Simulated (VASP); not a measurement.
# LaAl2 (Fd-3m) in VASP: further runs

Runs on LaAl2. Level: PBE. Tasks: single point, relaxation of cell and atoms.

All numbers are computed with VASP 6.6.1; they aren't measurements. Logs are shortened: lines on timing, memory, paths and dates and some standing lists are left out, and cuts for length are marked.

## Step 1: Starting point

It takes space group Fd-3m (No. 227, cubic). Conventional cell: a = 8.147 Å, b = 8.147 Å, c = 8.147 Å, α = 90.00°, β = 90.00°, γ = 90.00°. Around La (site symmetry -43m) lie 12 Al at 3.38 Å and 4 La at 3.53 Å. Around Al (site symmetry -3m) lie 6 Al at 2.88 Å.

The cell comes from a database or a generator and needn't be the stable form of this composition.

## Step 2: Single point, PBE

Contents of INCAR:

```
SYSTEM = LaAl2
PREC = Accurate
ENCUT = 520
EDIFF = 1E-6
ISMEAR = 0
SIGMA = 0.1
LREAL = .False.
LASPH = .True.
NELM = 100
ALGO = Normal
ISIF = 2
LWAVE = .False.
LCHARG = .True.
GGA = PE
LELF = .True.
LVHAR = .True.
NBANDS = 26
```

Contents of KPOINTS:

```
regular mesh
0
Gamma
  8 8 8
  0 0 0
```

Contents of POSCAR:

```
LaAl2
1.0
    0.0000000000      4.0733717351      4.0733717351
    4.0733717351      0.0000000000      4.0733717351
    4.0733717351      4.0733717351      0.0000000000
La Al
2 4
Direct
    0.0000000000      0.0000000000      0.0000000000
    0.2500000000      0.2500000000      0.2500000000
    0.6250000000      0.6250000000      0.6250000000
    0.1250000000      0.6250000000      0.6250000000
    0.6250000000      0.1250000000      0.6250000000
    0.6250000000      0.6250000000      0.1250000000
```

Potentials or basis: VASP PAW PBE potentials, release 64 (La, Al).

Run with:

```
$ cat potpaw_PBE.64/La/POTCAR potpaw_PBE.64/Al/POTCAR > POTCAR
$ mpirun -np 1 vasp_std > vasp.out
```

OUTCAR:

```text
SYSTEM = LaAl2
   PREC = Accurate
   ENCUT = 520
   EDIFF = 1E-6
   ISMEAR = 0
   LREAL = .False.
   LASPH = .True.
   NELM = 100
   ISIF = 2
   GGA = PE

 ion  position               nearest neighbor table
   1  0.000  0.000  0.000-   3 3.38   5 3.38   6 3.38   3 3.38   4 3.38   6 3.38   3 3.38   4 3.38
                             5 3.38   4 3.38   5 3.38   6 3.38   2 3.53   2 3.53   2 3.53   2 3.53
   2  0.250  0.250  0.250-   4 3.38   5 3.38   6 3.38   3 3.38   4 3.38   5 3.38   3 3.38   4 3.38
                             6 3.38   3 3.38   5 3.38   6 3.38   1 3.53   1 3.53   1 3.53   1 3.53
   3  0.625  0.625  0.625-   4 2.88   5 2.88   6 2.88   6 2.88   5 2.88   4 2.88   1 3.38   2 3.38
                             1 3.38   2 3.38   1 3.38   2 3.38
   4  0.125  0.625  0.625-   3 2.88   6 2.88   5 2.88   3 2.88   5 2.88   6 2.88   2 3.38   1 3.38
                             1 3.38   2 3.38   2 3.38   1 3.38
   5  0.625  0.125  0.625-   3 2.88   6 2.88   3 2.88   4 2.88   6 2.88   4 2.88   2 3.38   1 3.38
                             2 3.38   2 3.38   1 3.38   1 3.38
   6  0.625  0.625  0.125-   3 2.88   3 2.88   4 2.88   5 2.88   5 2.88   4 2.88   1 3.38   2 3.38
                             1 3.38   2 3.38   1 3.38   2 3.38

  LATTYP: Found a face centered cubic cell.
 ALAT       =     8.1467434702

  Lattice vectors:

 A1 = (   0.0000000000,   4.0733717351,   4.0733717351)
 A2 = (   4.0733717351,   0.0000000000,   4.0733717351)
 A3 = (   4.0733717351,   4.0733717351,   0.0000000000)

Analysis of symmetry for initial positions (statically):
=====================================================================
 Subroutine PRICEL returns:
 Original cell was already a primitive cell.

 Routine SETGRP: Setting up the symmetry group for a
 face centered cubic supercell.

 Subroutine GETGRP returns: Found 48 space group operations
 (whereof 24 operations were pure point group operations)
 out of a pool of 48 trial point group operations.

The static configuration has the point symmetry T_d .
 The point group associated with its full space group is O_h .

Analysis of symmetry for dynamics (positions and initial velocities):
=====================================================================
 Subroutine PRICEL returns:
 Original cell was already a primitive cell.

 Routine SETGRP: Setting up the symmetry group for a
 face centered cubic supercell.

 Subroutine GETGRP returns: Found 48 space group operations
 (whereof 24 operations were pure point group operations)
 out of a pool of 48 trial point group operations.

The dynamic configuration has the point symmetry T_d .
 The point group associated with its full space group is O_h .

 Subroutine INISYM returns: Found 48 space group operations
 (whereof 24 operations are pure point group operations),
 and found     1 'primitive' translations

----------------------------------------------------------------------------------------

                                     Primitive cell

  volume of cell :     135.1737

  direct lattice vectors                    reciprocal lattice vectors
     0.000000000  4.073371735  4.073371735    -0.122748434  0.122748434  0.122748434
     4.073371735  0.000000000  4.073371735     0.122748434 -0.122748434  0.122748434
     4.073371735  4.073371735  0.000000000     0.122748434  0.122748434 -0.122748434

  length of vectors
     5.760617552  5.760617552  5.760617552     0.212606524  0.212606524  0.212606524

  position of ions in fractional coordinates (direct lattice)
     0.000000000  0.000000000  0.000000000
     0.250000000  0.250000000  0.250000000
     0.625000000  0.625000000  0.625000000
     0.125000000  0.625000000  0.625000000
     0.625000000  0.125000000  0.625000000
     0.625000000  0.625000000  0.125000000

  ion indices of the primitive-cell ions
   primitive index   ion index
                 1           1
                 2           2
                 3           3
                 4           4
                 5           5
                 6           6

----------------------------------------------------------------------------------------

 KPOINTS: regular mesh

Automatic generation of k-mesh.
 Grid dimensions read from file:
 generate k-points for:    8    8    8

 Generating k-lattice:

  Cartesian coordinates                     Fractional coordinates (reciprocal lattice)
    -0.015343554  0.015343554  0.015343554     0.125000000  0.000000000  0.000000000
     0.015343554 -0.015343554  0.015343554     0.000000000  0.125000000  0.000000000
     0.015343554  0.015343554 -0.015343554     0.000000000  0.000000000  0.125000000

  Length of vectors
     0.026575815  0.026575815  0.026575815

  Shift w.r.t. Gamma in fractional coordinates (k-lattice)
     0.000000000  0.000000000  0.000000000

 Subroutine IBZKPT returns following result:
 ===========================================

 Found     29 irreducible k-points:

 Following reciprocal coordinates:
            Coordinates               Weight
  0.000000  0.000000  0.000000      1.000000
  0.125000  0.000000  0.000000      8.000000
  0.250000  0.000000  0.000000      8.000000
  0.375000  0.000000  0.000000      8.000000
  0.500000  0.000000  0.000000      4.000000
  0.125000  0.125000  0.000000      6.000000
[... 16 lines left out ...]
  0.500000  0.250000  0.125000     48.000000
 -0.375000  0.250000  0.125000     24.000000
 [... further k-points ...]
   k-points           NKPTS =     29   k-points in BZ     NKDIM =     29   number of bands    NBANDS=     26
   number of dos      NEDOS =    301   number of ions     NIONS =      6
   total plane-waves  NPLWV = 110592
   dimension x,y,z NGX =    48 NGY =   48 NGZ =   48
   dimension x,y,z NGXF=    96 NGYF=   96 NGZF=   96
   ions per type =               2   4
   NGX,Y,Z   is equivalent  to a cutoff of  13.85, 13.85, 13.85 a.u.
   NGXF,Y,Z  is equivalent  to a cutoff of  27.70, 27.70, 27.70 a.u.
 SYSTEM =  LaAl2
   PREC   = accura    normal or accurate (medium, high low for compatibility)
   ISTART =      0    job   : 0-new  1-cont  2-samecut
   ICHARG =      2    charge: 1-file 2-atom 10-const
   ISPIN  =      1    spin polarized calculation?
   LNONCOLLINEAR =      F non collinear calculations
   LSORBIT =      F    spin-orbit coupling
   LASPH  =      T    aspherical Exc in radial PAW
   ENCUT  =  520.0 eV  38.22 Ry    6.18 a.u.  10.71 10.71 10.71*2*pi/ulx,y,z
   NELM   =    100;   NELMIN=  2; NELMDL= -5     # of ELM steps
   EDIFF  = 0.1E-05   stopping-criterion for ELM
   LREAL  =      F    real-space projection
   EDIFFG = 0.1E-04   stopping-criterion for IOM
   NSW    =      0    number of steps for IOM
   IBRION =     -1    ionic relax: 0-MD 1-quasi-New 2-CG
   NFREE  =      0    steps in history (QN), initial steepest desc. (CG)
   ISIF   =      2    stress and relaxation
   ISYM   =      2    0-nonsym 1-usesym 2-fastsym
   POTIM  = 0.5000    time-step for ionic-motion
   TEBEG  =    0.0;   TEEND  =   0.0 temperature during run
   PSTRESS=    0.0 pullay stress
   NELECT =      34.0000    total number of electrons
   NUPDOWN=      -1.0000    fix difference up-down
   EMIN   =  10.00;   EMAX   =-10.00  energy-range for DOS
   EFERMI =   0.00;   METHOD = LEGACY
   ISMEAR =     0;   SIGMA  =   0.10  broadening in eV -4-tet -1-fermi 0-gaus
   EFERMI_NEDOS =   21; number of points for ismear=-14 and -15
   IALGO  =     38    algorithm
   IMIX   =      4    mixing-type and parameters
     AMIX     =   0.40;   BMIX     =  1.00
     AMIX_MAG =   1.60;   BMIX_MAG =  1.00
  volume/ion in A,a.u.               =      22.53       152.03
  Fermi-wavevector in a.u.,A,eV,Ry     =   1.033405  1.952852 14.530005  1.067925
  Thomas-Fermi vector in A             =   2.167650
   LORBIT       =      0    0 simple, 1 ext, 2 COOP (PROOUT), +10 PAW based schemes
   GGA     = PE    functional components
   LHFCALC =     F    Hartree Fock is set to
   AEXX    =    0.0000 exact exchange contribution
   IVDW    =     0    specifies the selected vdW correction
   LEPSILON=     F    determine dielectric tensor
   LRPA    =     F    only Hartree local field effects (RPA)
 non-spin polarized calculation
 Gauss-broadening in eV      SIGMA  =   0.10
  energy-cutoff  :      520.00
  volume of cell :      135.17
 maximum number of plane-waves:      3695
 NGX is ok and might be reduce to    48
   NGX = 21   NGY = 21   NGZ = 21

 number of electron      33.9999999 magnetization

 Free energy of the ion-electron system (eV)
  ---------------------------------------------------
  ext. energy  EPLUGINS =         0.00000000
  ---------------------------------------------------
  free energy    TOTEN  =       -27.76032570 eV

  energy without entropy =      -27.73853974  energy(sigma->0) =      -27.74943272

 E-fermi :   8.1067     XC(G=0): -10.0522

 val. band max:        8.0951252120   @ k =  -0.2500   0.3750   0.1250
 cond. band min:       8.1115181854   @ k =  -0.3750   0.3750   0.0000
 fundamental gap:      0.0163929734
 Fermi energy:         8.1067382018

 k-point     1 :       0.0000    0.0000    0.0000
  band No.  band energies     occupation
      1     -24.5356      2.00000
      2     -24.2749      2.00000
      3      -8.5385      2.00000
      4      -8.5385      2.00000
      5      -8.5385      2.00000
      6      -7.9606      2.00000
[... 18 lines left out ...]
     25      10.0413      0.00000
     26      10.4886      0.00000

 k-point     2 :       0.1250    0.0000    0.0000
  band No.  band energies     occupation
      1     -24.5284      2.00000
      2     -24.2824      2.00000
      3      -8.5535      2.00000
      4      -8.5535      2.00000
      5      -8.5477      2.00000
      6      -7.9599      2.00000
[... 18 lines left out ...]
     25      10.0972      0.00000
[... 608 lines left out ...]
     25      10.1272      0.00000
     26      10.2599      0.00000

 k-point    24 :      -0.3750    0.2500    0.1250
  band No.  band energies     occupation
      1     -24.4522      2.00000
      2     -24.3602      2.00000
      3      -8.7369      2.00000
      4      -8.6669      2.00000
      5      -8.4493      2.00000
      6      -8.0756      2.00000
[... 18 lines left out ...]
     25      10.1057      0.00000
     26      10.1609      0.00000

 [... further k-points ...]

------------------------ aborting loop because EDIFF is reached ----------------------------------------

  FORCE on cell =-STRESS in cart. coord.  units (eV):
  Direction    XX          YY          ZZ          XY          YZ          ZX
  --------------------------------------------------------------------------------------
  -------------------------------------------------------------------------------------
  Total       -0.0387901     -0.0387901     -0.0387901     -0.0000000      0.0000000      0.0000000
  in kB       -0.4597691     -0.4597691     -0.4597691     -0.0000000      0.0000000      0.0000000
  external PRESSURE =      -0.4597691 kB  Pullay stress =       0.0000000 kB

 VOLUME and BASIS-vectors are now :
 -----------------------------------------------------------------------------
  energy-cutoff  :      520.00
  volume of cell :      135.17
      direct lattice vectors                 reciprocal lattice vectors
     0.000000000  4.073371735  4.073371735    -0.122748434  0.122748434  0.122748434
     4.073371735  0.000000000  4.073371735     0.122748434 -0.122748434  0.122748434
     4.073371735  4.073371735  0.000000000     0.122748434  0.122748434 -0.122748434

 POSITION                                       TOTAL-FORCE (eV/Angst)
 -----------------------------------------------------------------------------------
      0.00000      0.00000      0.00000        -0.000000      0.000000      0.000000
      2.03669      2.03669      2.03669         0.000000     -0.000000     -0.000000
      5.09171      5.09171      5.09171         0.000000      0.000000      0.000000
      5.09171      3.05503      3.05503         0.000000      0.000000      0.000000
      3.05503      5.09171      3.05503         0.000000      0.000000      0.000000
      3.05503      3.05503      5.09171         0.000000      0.000000      0.000000
 -----------------------------------------------------------------------------------
    total drift:                               -0.000000      0.000000     -0.000000

  FREE ENERGIE OF THE ION-ELECTRON SYSTEM (eV)
  ---------------------------------------------------
  free  energy   TOTEN  =       -27.7603257014 eV

  energy  without entropy=      -27.7385397355  energy(sigma->0) =      -27.74943272
```

It took 66 s on 1 thread of Intel Xeon 6975P-C (Granite Rapids), shared host; peak memory 0.37 GiB.

What came out:

| Item | Value |
| --- | --- |
| Free energy | -27.7603 eV |
| Pressure | 0.0 GPa |
| Band gap on the k mesh | none (metal or under the smearing width) |

Levels at points of the mesh, in eV from the Fermi level:
| k point | band 14 | band 15 | band 16 | band 17 | band 18 | band 19 | band 20 | band 21 |
| --- | --- | --- | --- | --- | --- | --- | --- | --- |
| (0.00, 0.00, 0.00) | -2.35 | -2.35 | -1.97 | -1.97 | -1.97 | 1.24 | 1.89 | 1.89 |
| (0.50, 0.00, 0.00) | -1.63 | -1.63 | -0.05 | 0.11 | 0.11 | 1.16 | 1.16 | 1.82 |
| (0.50, 0.50, 0.00) | -2.60 | -0.51 | -0.51 | 0.50 | 0.50 | 0.51 | 0.51 | 0.58 |

Spin-orbit coupling is left out, which matters for the levels of La.

## Step 3: Relaxation of cell and atoms, PBE

This run uses another cell than the first one, of 22.38 Å³/atom, 0.993 times its volume.

Contents of INCAR:

```
SYSTEM = LaAl2
  PREC = Accurate
  ENCUT = 600
  EDIFF = 1E-6
  ISMEAR = 0
  SIGMA = 0.1
  LREAL = .False.
  LASPH = .True.
  NELM = 100
  ALGO = Fast
  ISIF = 3
  LWAVE = .False.
  LCHARG = .False.
  GGA = PE
  IBRION = 2
  NSW = 100
  EDIFFG = -0.01
```

Contents of KPOINTS:

```
Automatic mesh
0
Gamma
  8 8 8
  0 0 0
```

POSCAR, as its differences from that of step 2:

```diff
@@ -2,5 +2,5 @@
 1.0
-    0.0000000000      4.0733717351      4.0733717351
-    4.0733717351      0.0000000000      4.0733717351
-    4.0733717351      4.0733717351      0.0000000000
+    0.0000000000      4.0644640900      4.0644640900
+    4.0644640900      0.0000000000      4.0644640900
+    4.0644640900      4.0644640900      0.0000000000
 La Al
```

Potentials or basis: VASP PAW PBE potentials, release 64 (La, Al).

Run with:

```
$ cat potpaw_PBE.64/La/POTCAR potpaw_PBE.64/Al/POTCAR > POTCAR
$ mpirun -np 1 vasp_std > vasp.out
```

Wall time 5 min (1 thread of Intel Xeon 6975P-C (Granite Rapids), shared host); peak memory 0.41 GiB.

It converged, with:

```yaml
Free_energy: -27.7616 eV
Relaxed_volume: 22.52 Å³/atom
Relaxed_cell: a = 5.760 Å, b = 5.760 Å, c = 5.760 Å, α = 60.00°, β = 60.00°, γ = 60.00°
Space_group_after_relaxing_to_0.05_Å: Fd-3m (No. 227)
Energy_gained_by_relaxing: 0.2 meV/atom
Ionic_steps: 3
Pressure_after_relaxing: 0.0 GPa
Band_gap_on_the_k_mesh: none (metal or under the smearing width)
```

The path:
| step | energy change (eV) | largest force (eV/Å) | pressure (GPa) | volume (Å³) |
| --- | --- | --- | --- | --- |
| 1 | 0.0000 | 0.0000 | 0.40 | 134.29 |
| 2 | -0.0009 | 0.0000 | -0.13 | 135.37 |
| 3 | -0.0010 | 0.0000 | -0.01 | 135.10 |

Final structure:
```cif
data_structure
_symmetry_space_group_name_H-M 'P 1'
_symmetry_Int_Tables_number 1
_cell_length_a 5.7596
_cell_length_b 5.7596
_cell_length_c 5.7596
_cell_angle_alpha 60.000
_cell_angle_beta 60.000
_cell_angle_gamma 60.000
_cell_volume 135.10
loop_
_atom_site_label
_atom_site_type_symbol
_atom_site_fract_x
_atom_site_fract_y
_atom_site_fract_z
_atom_site_occupancy
La1 La 0.00000 0.00000 0.00000 1
La2 La 0.25000 0.25000 0.25000 1
Al1 Al 0.62500 0.62500 0.62500 1
Al2 Al 0.12500 0.62500 0.62500 1
Al3 Al 0.62500 0.12500 0.62500 1
Al4 Al 0.62500 0.62500 0.12500 1
```

Levels at points of the mesh, in eV from the Fermi level:
| k point | band 13 | band 14 | band 15 | band 16 | band 17 | band 18 | band 19 | band 20 | band 21 |
| --- | --- | --- | --- | --- | --- | --- | --- | --- | --- |
| (0.00, 0.00, 0.00) | -2.93 | -2.35 | -2.35 | -1.97 | -1.97 | -1.97 | 1.24 | 1.89 | 1.92 |
| (0.50, 0.00, 0.00) | -2.79 | -1.63 | -1.63 | -0.05 | 0.11 | 0.11 | 1.16 | 1.16 | 1.84 |
| (0.50, 0.50, 0.00) | -2.60 | -2.60 | -0.52 | -0.52 | 0.51 | 0.51 | 0.51 | 0.52 | 0.58 |

## Step 4: Single point, PBE

This run uses another cell than the first one, of 22.38 Å³/atom, 0.993 times its volume.

Contents of INCAR:

```
ALGO = Normal
EDIFF = 1E-6
ENCUT = 520
GGA = PE
ISIF = 2
ISMEAR = 0
LASPH = True
LCHARG = True
LELF = True
LREAL = False
LVHAR = True
LWAVE = False
NBANDS = 26
NELM = 100
PREC = Accurate
SIGMA = 0.1
```

Contents of KPOINTS:

```
k-points
0
Gamma
  4 4 4
```

POSCAR is that of step 3.

Run with:

```
$ cat potpaw_PBE.64/La/POTCAR potpaw_PBE.64/Al/POTCAR > POTCAR
$ mpirun -np 1 vasp_std > vasp.out
```

Run time: 24 s. Hardware: 1 thread of Intel Xeon 6975P-C (Granite Rapids), shared host; peak memory 0.32 GiB.

It converged, with:

```
Free energy            : -27.7777 eV
Pressure               : 0.6 GPa
Band gap on the k mesh : none (metal or under the smearing width)
```

Levels at points of the mesh, in eV from the Fermi level:
| k point | band 12 | band 13 | band 14 | band 15 | band 16 | band 17 | band 18 | band 19 | band 20 | band 21 |
| --- | --- | --- | --- | --- | --- | --- | --- | --- | --- | --- |
| (0.00, 0.00, 0.00) | -3.00 | -3.00 | -2.43 | -2.43 | -2.04 | -2.04 | -2.04 | 1.19 | 1.84 | 1.84 |
| (0.50, 0.00, 0.00) | -3.93 | -2.87 | -1.71 | -1.71 | -0.12 | 0.05 | 0.05 | 1.10 | 1.10 | 1.77 |
| (0.50, 0.50, 0.00) | -3.41 | -2.67 | -2.67 | -0.59 | -0.59 | 0.43 | 0.43 | 0.45 | 0.45 | 0.51 |

The run has no spin-orbit coupling, so splittings on La are missing.

## Step 5: Overview

```tsv
task	cell	k mesh	cutoff (eV)	gap on the mesh (eV)	pressure (GPa)
single point	Fd-3m, 22.53 Å³/atom	8 × 8 × 8	520	none	0.0
relaxation of cell and atoms	relaxed	8 × 8 × 8	600	none	0.0
single point	Fd-3m, 22.38 Å³/atom	4 × 4 × 4	520	none	0.6
```

Alike in all rows: level PBE; potentials or basis VASP PAW PBE potentials, release 64 (La, Al); no spin polarisation; smearing gaussian 0.1 eV.

Absolute energies hang on the potentials; compare differences alone.
